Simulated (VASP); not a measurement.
# Si16CO in VASP: notebook

The runs below take Si16CO through single point, with PBE+D3(BJ).

Everything below comes from runs of VASP 6.6.1. Logs are shortened: lines on timing, memory, paths and dates and some standing lists are left out, and cuts for length are marked.

## Step 1: The cell of the first run

The cell holds a slab with vacuum, 18 atoms: a = 7.631 Å, b = 6.313 Å, c = 23.082 Å, α = 90.00°, β = 90.00°, γ = 90.00°.

## Step 2: Single point, PBE+D3(BJ)

Input file INCAR:

```
PREC = Accurate
ENCUT = 520
EDIFF = 1E-6
ISMEAR = 0
SIGMA = 0.05
LREAL = False
LASPH = True
NELM = 120
ALGO = Normal
ISIF = 2
LWAVE = False
LCHARG = True
LDIPOL = True
IDIPOL = 3
DIPOL = 0.5 0.5 0.295
GGA = PE
IVDW = 12
LELF = True
LVHAR = True
LVACPOTAV = True
NBANDS = 52
GGA_COMPAT = False
NELMDL = -8
```

Input file KPOINTS:

```
Automatic mesh
0
Gamma
  4 4 1
```

Input file POSCAR:

```
Si16CO
1.0
    7.6310340394      0.0000000000      0.0000000000
    0.0000000000      6.3129357895      0.0000000000
    0.0000000000      0.0000000000     23.0818711397
Si O C
16 1 1
Direct
    0.0000000000      0.9369021388      0.1732961759
    0.5000000000      0.9369021388      0.1732961759
    0.0000000000      0.5630978612      0.1732961759
    0.5000000000      0.5630978612      0.1732961759
    0.2500000000      0.4369021388      0.2210152226
    0.7500000000      0.4369021388      0.2210152226
    0.2500000000      0.0630978612      0.2210152226
    0.7500000000      0.0630978612      0.2210152226
    0.2500000000      0.9332664454      0.3170352467
    0.7500000000      0.9332664454      0.3170352467
    0.2500000000      0.5667335546      0.3170352467
    0.7500000000      0.5667335546      0.3170352467
    0.0000000000      0.4266292815      0.3566379472
    0.5000000000      0.4266292815      0.3566379472
    0.0000000000      0.0733707185      0.3566379472
    0.5000000000      0.0733707185      0.3566379472
    0.0000000000      0.4266292815      0.4909424834
    0.0000000000      0.4266292815      0.5407651340
```

Potentials or basis: VASP PAW PBE potentials, release 64 (Si, O, C).

Started as:

```sh
$ cat potpaw_PBE.64/Si/POTCAR potpaw_PBE.64/O/POTCAR potpaw_PBE.64/C/POTCAR > POTCAR
$ mpirun -np 1 vasp_std > vasp.out
```

OUTCAR:

```text
PREC = Accurate
   ENCUT = 520
   EDIFF = 1E-6
   ISMEAR = 0
   LREAL = False
   LASPH = True
   NELM = 120
   ISIF = 2
   GGA = PE
   IVDW = 12
   NELMDL = -8
 IVDW          = 12

 ion  position               nearest neighbor table
   1  0.000  0.937  0.173-   7 2.34   8 2.34   3 2.36
   2  0.500  0.937  0.173-   7 2.34   8 2.34   4 2.36
   3  0.000  0.563  0.173-   5 2.34   6 2.34   1 2.36
   4  0.500  0.563  0.173-   5 2.34   6 2.34   2 2.36
   5  0.250  0.437  0.221-   3 2.34   4 2.34   7 2.36  11 2.36
   6  0.750  0.437  0.221-   3 2.34   4 2.34   8 2.36  12 2.36
   7  0.250  0.063  0.221-   1 2.34   2 2.34   5 2.36   9 2.36
   8  0.750  0.063  0.221-   1 2.34   2 2.34   6 2.36  10 2.36
   9  0.250  0.933  0.317-  15 2.29  16 2.29  11 2.31   7 2.36
  10  0.750  0.933  0.317-  15 2.29  16 2.29  12 2.31   8 2.36
  11  0.250  0.567  0.317-  13 2.29  14 2.29   9 2.31   5 2.36
  12  0.750  0.567  0.317-  13 2.29  14 2.29  10 2.31   6 2.36
  13  0.000  0.427  0.357-  15 2.23  12 2.29  11 2.29
  14  0.500  0.427  0.357-  16 2.23  12 2.29  11 2.29
  15  0.000  0.073  0.357-  13 2.23  10 2.29   9 2.29
  16  0.500  0.073  0.357-  14 2.23  10 2.29   9 2.29
  17  0.000  0.427  0.491-  18 1.15
  18  0.000  0.427  0.541-  17 1.15

  LATTYP: Found a simple orthorhombic cell.
 ALAT       =     6.3129357895
 B/A-ratio  =     1.2087932293
 C/A-ratio  =     3.6562816270

  Lattice vectors:

 A1 = (   0.0000000000,  -6.3129357895,   0.0000000000)
 A2 = (   7.6310340394,   0.0000000000,   0.0000000000)
 A3 = (   0.0000000000,   0.0000000000,  23.0818711397)

Analysis of symmetry for initial positions (statically):
=====================================================================
 Subroutine PRICEL returns:
 Original cell was already a primitive cell.

 Routine SETGRP: Setting up the symmetry group for a
 simple orthorhombic supercell.

 Subroutine GETGRP returns: Found  2 space group operations
 (whereof  2 operations were pure point group operations)
 out of a pool of  8 trial point group operations.

The static configuration has the point symmetry C_1h.

Analysis of symmetry for dynamics (positions and initial velocities):
=====================================================================
 Subroutine PRICEL returns:
 Original cell was already a primitive cell.

 Routine SETGRP: Setting up the symmetry group for a
 simple orthorhombic supercell.

 Subroutine GETGRP returns: Found  2 space group operations
 (whereof  2 operations were pure point group operations)
 out of a pool of  8 trial point group operations.

[... 128 lines left out ...]
   NUPDOWN=      -1.0000    fix difference up-down
   EMIN   =  10.00;   EMAX   =-10.00  energy-range for DOS
   EFERMI =   0.00;   METHOD = LEGACY
   ISMEAR =     0;   SIGMA  =   0.05  broadening in eV -4-tet -1-fermi 0-gaus
   EFERMI_NEDOS =   21; number of points for ismear=-14 and -15
   IALGO  =     38    algorithm
   IMIX   =      4    mixing-type and parameters
     AMIX     =   0.40;   BMIX     =  1.00
     AMIX_MAG =   1.60;   BMIX_MAG =  1.00
  volume/ion in A,a.u.               =      61.78       416.88
  Fermi-wavevector in a.u.,A,eV,Ry     =   0.663422  1.253687  5.988323  0.440129
  Thomas-Fermi vector in A             =   1.736797
   LORBIT       =      0    0 simple, 1 ext, 2 COOP (PROOUT), +10 PAW based schemes
   GGA     = PE    functional components
   LHFCALC =     F    Hartree Fock is set to
   AEXX    =    0.0000 exact exchange contribution
   IVDW    =    12    specifies the selected vdW correction
   LEPSILON=     F    determine dielectric tensor
   LRPA    =     F    only Hartree local field effects (RPA)
 non-spin polarized calculation
 Gauss-broadening in eV      SIGMA  =   0.05
  energy-cutoff  :      520.00
  volume of cell :     1111.95
 maximum number of plane-waves:     29992
 NGX is ok and might be reduce to    60
   NGX = 29   NGY = 23   NGZ = 85

 dipolmoment           0.000000      0.000000      0.000030 electrons x Angstroem

 number of electron      74.0000001 magnetization

 dipolmoment           0.000000      0.000000     -0.055616 electrons x Angstroem

 Free energy of the ion-electron system (eV)
  ---------------------------------------------------
  ext. energy  EPLUGINS =         0.00000000
  ---------------------------------------------------
  free energy    TOTEN  =       -93.46661731 eV

  energy without entropy =      -93.46168480  energy(sigma->0) =      -93.46415105

 E-fermi :  -1.4403     XC(G=0):  -3.6885

 val. band max:       -1.4904818485   @ k =   0.0000   0.2500   0.0000
 cond. band min:      -1.3928812607   @ k =   0.2500   0.5000   0.0000
 fundamental gap:      0.0976005878
 Fermi energy:        -1.4402525986

 k-point     1 :       0.0000    0.0000    0.0000
  band No.  band energies     occupation
      1     -26.3081      2.00000
      2     -13.1086      2.00000
      3     -11.7994      2.00000
      4     -11.4134      2.00000
      5     -11.3202      2.00000
      6     -10.7363      2.00000
[... 457 lines left out ...]
     48       1.9033      0.00000
     49       1.9262      0.00000
 [bands above 49 left out]

------------------------ aborting loop because EDIFF is reached ----------------------------------------

 Edisp (eV)   -4.27527

 E8    (eV) :    -1.8418

  FORCE on cell =-STRESS in cart. coord.  units (eV):
  Direction    XX          YY          ZZ          XY          YZ          ZX
  --------------------------------------------------------------------------------------
  -------------------------------------------------------------------------------------
  Total       3.58222    -2.01144    -3.39674     0.00000     0.14206     0.00000
  in kB       5.16151    -2.89823    -4.89426     0.00000     0.20469     0.00000
  external pressure =       -0.88 kB  Pullay stress =        0.00 kB

 VOLUME and BASIS-vectors are now :
 -----------------------------------------------------------------------------
  energy-cutoff  :      520.00
  volume of cell :     1111.95
      direct lattice vectors                 reciprocal lattice vectors
     7.631034039  0.000000000  0.000000000     0.131043840  0.000000000  0.000000000
     0.000000000  6.312935790  0.000000000     0.000000000  0.158404906  0.000000000
     0.000000000  0.000000000 23.081871140     0.000000000  0.000000000  0.043324044

 POSITION                                       TOTAL-FORCE (eV/Angst)
 -----------------------------------------------------------------------------------
      0.00000      5.91460      4.00000         0.000000     -0.768577      0.624220
      3.81552      5.91460      4.00000         0.000000     -0.776090      0.645413
      0.00000      3.55480      4.00000         0.000000      0.772592      0.624314
      3.81552      3.55480      4.00000         0.000000      0.766185      0.603799
      1.90776      2.75814      5.10144        -0.009880      0.007523     -0.585149
      5.72328      2.75814      5.10144         0.009880      0.007523     -0.585149
[... 10 lines left out ...]
      0.00000      2.69328     11.33187         0.000000      0.051921      0.874765
      0.00000      2.69328     12.48187         0.000000     -0.008284     -0.666053
 -----------------------------------------------------------------------------------
    total drift:                               -0.000000     -0.000081      0.001205

  FREE ENERGIE OF THE ION-ELECTRON SYSTEM (eV)
  ---------------------------------------------------
  free  energy   TOTEN  =       -97.7418868167 eV

  energy  without entropy=      -97.7369543025  energy(sigma->0) =      -97.73942056

 vacuum level on the upper side and lower side of the slab         3.080         3.289
```

stdout:

```text
POSCAR found type information on POSCAR SiO C
 POSCAR found :  3 types and      18 ions
 scaLAPACK will be used
 -----------------------------------------------------------------------------
[... 26 lines left out ...]
|     Did not find any points to average over, which means that no vacuum     |
|     field-free region was found. Please increase the size of  your cell     |
|     in the dimension of the dipole correction to obtain accurate            |
|     workfunction values.                                                    |
|                                                                             |
 -----------------------------------------------------------------------------
```

Run time: 17 min. Hardware: 1 thread of Oxide Virtual Turin-like, shared host; peak memory 1.1 GiB.

What came out:

| Property | Result |
| --- | --- |
| Free energy | -97.7419 eV |
| Largest force | 1.009 eV/Å |
| Band gap on the k mesh | zero (bands 37 and 38 overlap by 0.36 eV) |
| Dispersion energy per atom | -0.238 eV |

Forces in eV/Å, atoms in the order of the input:
```
Si   0.000 -0.769  0.624
Si   0.000 -0.776  0.645
Si   0.000  0.773  0.624
Si   0.000  0.766  0.604
Si  -0.010  0.008 -0.585
Si   0.010  0.008 -0.585
Si   0.006 -0.015 -0.595
Si  -0.006 -0.015 -0.595
Si  -0.015  0.017 -0.014
Si   0.015  0.017 -0.014
Si   0.003  0.015  0.009
Si  -0.003  0.015  0.009
Si   0.000 -0.093 -0.293
Si   0.000 -0.065 -0.004
Si   0.000  0.009 -0.010
Si   0.000  0.063 -0.030
O    0.000  0.052  0.875
C    0.000 -0.008 -0.666
```

(Continued in part 2 of 2.)

The gap in the log of VASP goes by the Fermi energy; the results here count the filled bands.